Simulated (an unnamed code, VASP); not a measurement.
## BaTe: VASP beside the unnamed code

Wanted: the spread between two codes on one cell, functional and k mesh. The cell is taken from a series of runs on this material, whose earlier steps may have relaxed, scaled, displaced or heated it; both programs get it as it stands.

Main program and level: unnamed code; plane waves, with VASP 6.6.1 beside it; single point at PBE, spin-orbit coupling.

**1. Set-up**

It takes space group Fm-3m (No. 225, cubic). The conventional cell has a = 6.820 Å, b = 6.820 Å, c = 6.820 Å, α = 90.00°, β = 90.00°, γ = 90.00°. Ba has 6 Te at 3.41 Å nearest. Nearest to Te lie 6 Ba at 3.41 Å. Farther neighbours and most contacts between anions are not listed.

**2. The unnamed code: single point, PBE, spin-orbit coupling**

The unnamed code runs on its fully relativistic PAW (standard-fr) files.

With cell and atoms fixed, the geometry can't cause a difference; cores, projectors, grids and the points listed under the comparison can.

Contents of input.yaml:

```yaml
crystal:
  lattice:
    - [0.0, 3.41, 3.41]
    - [3.41, 0.0, 3.41]
    - [3.41, 3.41, 0.0]
  atoms:
    - { symbol: Ba, position: [0.0, 0.0, 0.0] }
    - { symbol: Te, position: [0.5, 0.5, 0.5] }
hamiltonian:
  xc: pbe
  pseudopotentials: { kind: paw_fr }
magnetization:
  noncollinear: true
  spin_orbit: true
kpoints:
  mp_grid: { grid: [7, 7, 7] }
scf:
  occupations: { method: gaussian, width: 0.05 }
  n_extra_bands: 8
output:
  forces: true
  stress: true
  eigenvalues: true
```

Command:

```console
$ dft run input.yaml --threads 2 --pin off --max-ram 4608MiB --backend cpu --events-out ev --progress --plain --runs-dir out
```

Numbers of over 12 decimals in the logs are rounded to 6 here.

The program printed:

```text
scf.n_extra_bands = 8 over 26 filled bands (N_el = 26.0): the run solves 34 bands
Engine: dft, x86_64-unknown-linux-gnu
Pseudopotentials: kind: paw_fr
Pseudopotential: Ba, paw_fr, valence charge 10, recommended cutoff 420 eV (normal), Ba.paw#standard-fr
Pseudopotential: Te, paw_fr, valence charge 16, recommended cutoff 420 eV (normal), Te.paw#standard-fr
Functional definition: PBE
  parameter kappa = 0.804
  parameter beta = 0.066725
  exchange = pbe_x(kappa = kappa, mu = beta*pi^2/3)
  correlation = pbe_c(beta = beta)
non-collinear run that drives no moment, with spin-orbit: no starting moment large enough to seed its density (crystal.atoms[].spin), no starting occupations that ask for one, no magnetisation constraint and no magnetic field, so the semilocal B_xc is pinned to zero
Crystal: 2 atoms, lattice volume = 79.304 Å³
Basis set: ecut = 420 eV, 1471 PW (Γ), exchange–correlation on 72×72×72 points (8 copies of the dense FFT grid, shifted against one another)
Bands: 34, of which v1, the nominal top of the filled ones, is band 26 counted from 1 (25 counted from 0)
Symmetry: 48 space group operations + 48 with time reversal
Magnetic group: BNS 225.117 (UNI 1619), of the structure as read, at distance tolerance 4.3e-5 Å
k-points: 20 of 343
Projection manifold: j_resolved (fully-relativistic pseudo-atomic orbitals)
Non-local potential: Ba, projectors of the file, l = 0: 3, l = 1: 4, l = 2: 4, l = 3: 4
Non-local potential: Te, projectors of the file, l = 0: 2, l = 1: 4, l = 2: 4, l = 3: 4
PAW form: soft (Blöchl's): semilocal exchange-correlation on the pseudo side does not see the compensation charge
PAW one-centre angular grid: Ba, 194 points (default); XC on 64 Gauss nodes
PAW one-centre angular grid: Te, 590 points (default); XC on 64 Gauss nodes
Initial density: superposition of atomic densities (chi_scale 0.1, normalization cell, long waves kept (reshape's long-wave potential 0.00 eV rms))
Initial wavefunctions: pseudopotential atomic-orbital guess
Functional: x = pbe(κ = 0.804, μ = 0.219515), c = pbe(β = 0.066725)
SCF iter   1: F=—  HF=-12941.081036 eV  |F-HF|=—  |Δ(HF+E_count)|=         —  Δρ=3.01e-2  dr2=1.50e0  dr2_m=0.00e0 (ungated)  ethr=3.10e-3  |M|=0.00e0 ∫|m|=0.00e0 μB  |m|>n=0.0e0 m-floor=0.0e0 τ_xc=0.0e0  β_m=0.30  ⟨swp⟩=12.0  Hψ=2340  notcnv=0
preconditioner: auto → none  [insulator: Δε(μ)=0.400 eV  Ē_g=11.237 eV  σ=0.050 eV  W_gap=1.00  n_scr=14 (ndim 8)  ℏωp=15.6 eV  f_vac=0.000  D(μ)=0.00/eV (n_scr^D=0)  ε∞_Penn≈2.9]
SCF iter   2: F=—  HF=-12940.562250 eV  |F-HF|=—  |Δ(HF+E_count)|=   5.19e-1  Δρ=1.43e-2  dr2=2.39e-1  dr2_m=0.00e0 (ungated)  ethr=3.10e-3  |M|=0.00e0 ∫|m|=0.00e0 μB  |m|>n=0.0e0 m-floor=0.0e0 τ_xc=0.0e0  β_m=0.38  ⟨swp⟩=4.0  Hψ=787  notcnv=0  defer=54
SCF iter   3: F=—  HF=-12940.509375 eV  |F-HF|=—  |Δ(HF+E_count)|=   5.29e-2  Δρ=6.07e-3  dr2=3.47e-2  dr2_m=0.00e0 (ungated)  ethr=9.20e-4  |M|=0.00e0 ∫|m|=0.00e0 μB  |m|>n=0.0e0 m-floor=0.0e0 τ_xc=0.0e0  β_m=0.65  ⟨swp⟩=4.2  Hψ=681  notcnv=0  defer=54
SCF iter   4: F=—  HF=-12940.514838 eV  |F-HF|=—  |Δ(HF+E_count)|=   5.46e-3  Δρ=4.82e-4  dr2=1.63e-4  dr2_m=0.00e0 (ungated)  ethr=1.33e-4  |M|=0.00e0 ∫|m|=0.00e0 μB  |m|>n=0.0e0 m-floor=0.0e0 τ_xc=0.0e0  β_m=0.71  ⟨swp⟩=2.5  Hψ=456  notcnv=0  defer=54
SCF iter   5: F=—  HF=-12940.514958 eV  |F-HF|=—  |Δ(HF+E_count)|=   1.20e-4  Δρ=1.00e-4  dr2=1.03e-5  dr2_m=0.00e0 (ungated)  ethr=6.25e-7  |M|=0.00e0 ∫|m|=0.00e0 μB  |m|>n=0.0e0 m-floor=0.0e0 τ_xc=0.0e0  β_m=0.78  ⟨swp⟩=2.5  Hψ=569  notcnv=0  defer=54
SCF iter   6: F=—  HF=-12940.514979 eV  |F-HF|=—  |Δ(HF+E_count)|=   2.14e-5  Δρ=2.00e-5  dr2=1.88e-7  dr2_m=0.00e0 (ungated)  ethr=3.98e-8  |M|=0.00e0 ∫|m|=0.00e0 μB  |m|>n=0.0e0 m-floor=0.0e0 τ_xc=0.0e0  β_m=0.84  ⟨swp⟩=2.5  Hψ=504  notcnv=0  defer=54
SCF iter   7: F=-12940.514980 eV  HF=-12940.514980 eV  |F-HF|=4.18e-10  |Δ(HF+E_count)|=   3.40e-7  Δρ=1.77e-6  dr2=2.65e-9  dr2_m=0.00e0 (ungated)  ethr=3.85e-10  |M|=0.00e0 ∫|m|=0.00e0 μB  |m|>n=0.0e0 m-floor=0.0e0 τ_xc=0.0e0  ⟨swp⟩=13.6  Hψ=2124  notcnv=0
SCF 1 converged in 7 iterations: F = -12940.514980 eV  dr2 = 2.65e-9
  greatest PAW one-centre occupation: 0.997 electrons in one spin orbital (limit 2), on the Te atom at site 1 (counted from 0), in its partial waves of l = 2
SCF converged after 7 iterations
Magnetization: |M| = 0.0000 μB,  M = (+0.0000, +0.0000, +0.0000) μB
Absolute magnetization: 0.0000 μB (∫|m|)
  site 0: m = (+0.0000, +0.0000, +0.0000) μB, |m| = 0.0000 μB  (R = 1.41 Å)
  site 1: m = (+0.0000, +0.0000, +0.0000) μB, |m| = 0.0000 μB  (R = 1.41 Å)
Free energy (F): -12940.514980 eV
Harris-Foulkes:  -12940.514980 eV  (|F-HF|=4.18e-10)
Internal energy: -12940.514980 eV  (E = F + TS)
E sigma→0 (E₀):  -12940.514980 eV
Fermi energy:    8.107055 eV
--- Per-component energies (eV) ---
  E_band       = -311.689696
  E_kinetic    = 352.102296
  E_local      = -1764.882317  (includes V_loc(G=0)·N_el)
  E_nonlocal   = -252.177529
  E_hartree    = 1006.450544
  E_xc         = -294.315388
  E_vxc        = -242.249490  (∫ρ·V_xc dr)
  E_paw        = -9896.444302  (= ΣΔE_a)
  E_vpaw       = -417.382236  (= ΣTr[D̂ρ^β])
  E_aug_tail   = -0.000206  (compensation charges beyond the density's cutoff)
  E_ewald      = -2091.248078
  E_smearing   = -0.000000  (= −TS)
  E_closure    = 0.000000  (closes the sum)
  Σ components = -12940.514980   (vs F -12940.514980, Δ=0.00e0)
--- Forces (eV/Å), atoms counted from 1 ---
  atom   1  Ba    -0.00000000     0.00000000    -0.00000000
  atom   2  Te     0.00000000    -0.00000000     0.00000000
  max |Σ_I F_I| component: 7.48e-29 eV/Å
--- Stress (GPa, compression-positive) ---
        3.790211      -0.000000       0.000000
       -0.000000       3.790211      -0.000000
       -0.000000       0.000000       3.790211
  P = ⅓ Tr σ = 3.7902 GPa (37.902 kbar)
--- Band table (eV; the first three rows and the last of 20) ---
  k-point 0: bands = [... 22 lower, 7.5079, 7.5079, 7.5079, 7.5079, 10.1726, 10.1726, 10.1726, 10.1726, ... 4 higher]
  k-point 1: bands = [... 22 lower, 6.9387, 6.9387, 7.1516, 7.1516, 10.2275, 10.2275, 10.4477, 10.4477, ... 4 higher]
  k-point 2: bands = [... 22 lower, 6.2499, 6.2499, 6.5843, 6.5843, 10.4893, 10.4893, 11.1578, 11.1578, ... 4 higher]
  k-point 19: bands = [... 22 lower, 6.2667, 6.2667, 6.4344, 6.4344, 10.4060, 10.4060, 11.2864, 11.2864, ... 4 higher]
```

Wall time 3.4 s (2 threads of Intel Xeon Platinum 8375C at 2.90GHz (Ice Lake), shared host); peak memory 0.63 GiB.

The column dr2 measures how far the density is from self-consistency, as an energy; F and HF (Harris–Foulkes) agree once it is small.

The run ends at a pressure of 3.79 GPa.

**3. VASP: single point, PBE, spin-orbit coupling**

The same cell, functional, mesh and smearing now go to VASP, with its own data sets and cutoff.

Lines of VASP's logs that name or quote its potential files are left out.

Contents of INCAR:

```
SYSTEM = BaTe
PREC = Accurate
ENCUT = 520
EDIFF = 1E-06
NELM = 100
ISMEAR = 0
SIGMA = 0.05
LREAL = .FALSE.
ALGO = Normal
GGA = PE
LNONCOLLINEAR = .TRUE.
MAGMOM = 0 0 0 0 0 0
NBANDS = 28
GGA_COMPAT = .FALSE.
LASPH = .TRUE.
LSORBIT = .TRUE.
LORBIT = 11
LWAVE = .FALSE.
LCHARG = .FALSE.
KPAR = 2
ISIF = 2
```

Contents of POSCAR:

```
BaTe
1.0
    0.0000000000      3.4100000000      3.4100000000
    3.4100000000      0.0000000000      3.4100000000
    3.4100000000      3.4100000000      0.0000000000
Ba Te
1 1
Direct
    0.0000000000      0.0000000000      0.0000000000
    0.5000000000      0.5000000000      0.5000000000
```

Contents of KPOINTS:

```
Automatic mesh
0
Gamma
7 7 7
0 0 0
```

PAW data sets: Ba_sv_GW and Te_GW (PBE family, release 64).

Command:

```console
$ mpirun -np 2 vasp_ncl
```

The program printed:

```text
[banner, memory and clock lines left out]
running    2 mpi-ranks, on    1 nodes
 distrk:  each k-point on    1 cores,    2 groups
 distr:  one band on    1 cores,    1 groups

 POSCAR found type information on POSCAR BaTe
 POSCAR found :  2 types and       2 ions
 LDA part: xc-table for (Slater+PW92), standard interpolation
 POSCAR, INCAR and KPOINTS ok, starting setup
 FFT: planning ... GRIDC
 FFT: planning ... GRID_SOFT
 FFT: planning ... GRID
 WAVECAR not read
 entering main loop
       N       E                     dE             d eps       ncg     rms          rms(c)
DAV:   1     0.158246680503E+03    0.15825E+03   -0.53951E+03  1120   0.978E+02
DAV:   2     0.125454573154E+02   -0.14570E+03   -0.13645E+03  1584   0.358E+02
DAV:   3    -0.932892496563E+01   -0.21874E+02   -0.20658E+02  1948   0.147E+02
DAV:   4    -0.105826909633E+02   -0.12538E+01   -0.12477E+01  1920   0.479E+01
DAV:   5    -0.106236187993E+02   -0.40928E-01   -0.40877E-01  1904   0.102E+01    0.790E+00
DAV:   6    -0.102922912484E+02    0.33133E+00   -0.39235E-01  1736   0.441E+00    0.447E+00
DAV:   7    -0.102675664752E+02    0.24725E-01   -0.50343E-01  1772   0.377E+00    0.246E+00
DAV:   8    -0.102730050520E+02   -0.54386E-02   -0.40966E-02  1840   0.159E+00    0.120E+00
DAV:   9    -0.102731303188E+02   -0.12527E-03   -0.22777E-02  1684   0.111E+00    0.101E+00
DAV:  10    -0.102728241424E+02    0.30618E-03   -0.41262E-03  1748   0.589E-01    0.337E-01
DAV:  11    -0.102724889102E+02    0.33523E-03   -0.91484E-04  1704   0.215E-01    0.336E-02
DAV:  12    -0.102725818081E+02   -0.92898E-04   -0.26019E-04  1420   0.115E-01    0.236E-02
DAV:  13    -0.102725850338E+02   -0.32256E-05   -0.22456E-05  1872   0.406E-02    0.195E-02
DAV:  14    -0.102725849876E+02    0.46171E-07   -0.12443E-06  1388   0.100E-02
   1 F= -.10272585E+02 E0= -.10272585E+02  d E =-.138467E-19  mag=    -0.0000    -0.0000     0.0000
```

Parts of OUTCAR (step 3):

```text
ion  position               nearest neighbor table
   1  0.000  0.000  0.000-
   2  0.500  0.500  0.500-

  LATTYP: Found a face centered cubic cell.
 ALAT       =     6.8200000000

 Subroutine GETGRP returns: Found 48 space group operations
 (whereof 48 operations were pure point group operations)

The static configuration has the point symmetry O_h .

 Found     20 irreducible k-points:

   k-points           NKPTS =     20   k-points in BZ     NKDIM =     20   number of bands    NBANDS=     28

   dimension x,y,z NGX =    36 NGY =   36 NGZ =   36
   dimension x,y,z NGXF=    72 NGYF=   72 NGZF=   72

   ENCUT  =  520.0 eV  38.22 Ry    6.18 a.u.   8.97  8.97  8.97*2*pi/ulx,y,z

   NELECT =      16.0000    total number of electrons

 k-points in reciprocal lattice and weights: Automatic mesh
   0.00000000  0.00000000  0.00000000       0.003
   0.14285714  0.00000000  0.00000000       0.023
   0.28571429  0.00000000  0.00000000       0.023
   0.42857143  0.00000000  0.00000000       0.023
   0.14285714  0.14285714  0.00000000       0.017
   0.28571429  0.14285714  0.00000000       0.070
   0.42857143  0.14285714  0.00000000       0.070
  -0.42857143  0.14285714  0.00000000       0.070
  -0.28571429  0.14285714  0.00000000       0.070
[...]
-0.42857143  0.42857143  0.14285714       0.070
  -0.28571429  0.42857143  0.14285714       0.070

 average (electrostatic) potential at core
       1 -81.4989       2 -88.4934

 E-fermi :   4.6389

 k-point     1 :       0.0000    0.0000    0.0000
  band No.  band energies     occupation
    ...
     12       3.4824      1.00000
     13       4.3347      1.00000
     14       4.3347      1.00000
     15       4.3347      1.00000
     16       4.3347      1.00000
     17       6.9911      0.00000
     18       6.9911      0.00000
     19       6.9911      0.00000
     20       6.9911      0.00000
     21       7.0572      0.00000
    ...

 k-point     2 :       0.1429    0.0000    0.0000
  band No.  band energies     occupation
    ...
     12       3.0922      1.00000
     13       3.7648      1.00000
     14       3.7648      1.00000
     15       3.9768      1.00000
     16       3.9768      1.00000
     17       7.0470      0.00000
     18       7.0470      0.00000
     19       7.2667      0.00000
     20       7.2667      0.00000
     21       7.2963      0.00000
    ...

 k-point     3 :       0.2857    0.0000    0.0000
  band No.  band energies     occupation
    ...
     12       2.2769      1.00000
     13       3.0802      1.00000
     14       3.0802      1.00000
     15       3.4079      1.00000
     16       3.4079      1.00000
     17       7.3103      0.00000
     18       7.3103      0.00000
     19       7.9769      0.00000
     20       7.9769      0.00000
     21       7.9869      0.00000
    ...

  Total        1.8749069      1.8749069      1.8749069      0.0000000      0.0000000     -0.0000000
  in kB       37.8788819     37.8788819     37.8788819      0.0000000      0.0000000     -0.0000000
  external PRESSURE =      37.8788819 kB  Pullay stress =       0.0000000 kB

  energy-cutoff  :      520.00
  volume of cell :       79.30
      direct lattice vectors                 reciprocal lattice vectors
     0.000000000  3.410000000  3.410000000    -0.146627566  0.146627566  0.146627566
     3.410000000  0.000000000  3.410000000     0.146627566 -0.146627566  0.146627566
     3.410000000  3.410000000  0.000000000     0.146627566  0.146627566 -0.146627566

 POSITION                                       TOTAL-FORCE (eV/Angst)
 -----------------------------------------------------------------------------------
      0.00000      0.00000      0.00000         0.000000     -0.000000     -0.000000
      3.41000      3.41000      3.41000        -0.000000      0.000000      0.000000
 -----------------------------------------------------------------------------------
    total drift:                               -0.000000      0.000000      0.000000

  FREE ENERGIE OF THE ION-ELECTRON SYSTEM (eV)
  ---------------------------------------------------
  free  energy   TOTEN  =       -10.2725849876 eV

  energy  without entropy=      -10.2725849876  energy(sigma->0) =      -10.27258499

 Spin-Orbit-Coupling matrix elements
 Ion:    1  E_soc:     -0.4584196
 Ion:    2  E_soc:     -0.2420778

 total charge
# of ion       s       p       d       f       tot
--------------------------------------------------
    1        1.800   4.546   0.129   0.012   6.488
    2        1.556   2.761   0.011   0.000   4.328
--------------------------------------------------
tot          3.356   7.308   0.140   0.012  10.816

 magnetization (x)
# of ion       s       p       d       f       tot
--------------------------------------------------
    1       -0.000   0.000   0.000   0.000  -0.000
    2        0.000   0.000  -0.000   0.000   0.000
--------------------------------------------------
tot         -0.000   0.000  -0.000   0.000  -0.000

 magnetization (y)
# of ion       s       p       d       f       tot
--------------------------------------------------
    1       -0.000  -0.000  -0.000  -0.000  -0.000
    2        0.000  -0.000   0.000   0.000  -0.000
--------------------------------------------------
tot         -0.000  -0.000  -0.000  -0.000  -0.000

 magnetization (z)
# of ion       s       p       d       f       tot
--------------------------------------------------
    1        0.000   0.000  -0.000  -0.000  -0.000
    2        0.000  -0.000   0.000   0.000  -0.000
--------------------------------------------------
tot          0.000  -0.000  -0.000  -0.000  -0.000

[... 3 further parts left out ...]
```

The run ends at a pressure of 3.79 GPa.

**4. Side by side**

Known differences besides the potentials themselves: spin-orbit coupling enters by fully relativistic files in the unnamed code and inside the spheres in VASP; the data sets hold 26 valence electrons in the unnamed code (fully relativistic PAW (standard-fr) files) and 16 in VASP; the cutoff is 420 eV in the unnamed code and 520 eV in VASP. Total energies have different zeros and are not compared.

The two programs side by side:

```
              quantity  unnamed  VASP  difference
        pressure (GPa)    3.79   3.79        0.00
gap on the k mesh (eV)   1.201  1.192      +0.009
```

A gap on the mesh is an upper bound, since the band edges may lie between its points. The unnamed code's pressure holds a Pulay correction of 0.01 GPa; VASP's holds none.

**5. Summary of results**

```json
{"difference in gap on the k mesh (single point, PBE, spin-orbit coupling)": "0.0085 eV"}
```

In words: The difference in gap on the k mesh is 0.0085 eV (single point, PBE, spin-orbit coupling), within the 0.08 eV picked in this series as the mark of a large difference. 1 further run of this series is not shown here. Such differences can come from data sets, numerical settings and the points named under the comparisons, not from the functional's error against experiment.

[Lines on the potential files, build, host, timing and source positions are cut from VASP's logs without a mark.]

[Logs are printed without paths, hosts, clocks, repeated set-up lines and the standing remarks that a program may print on its own settings, such as how far it seeks lower states.]

[Hosts, paths, dates, database ids (printed as entryN), source tags and the programs' standing remarks are cut or masked in the printed files.]
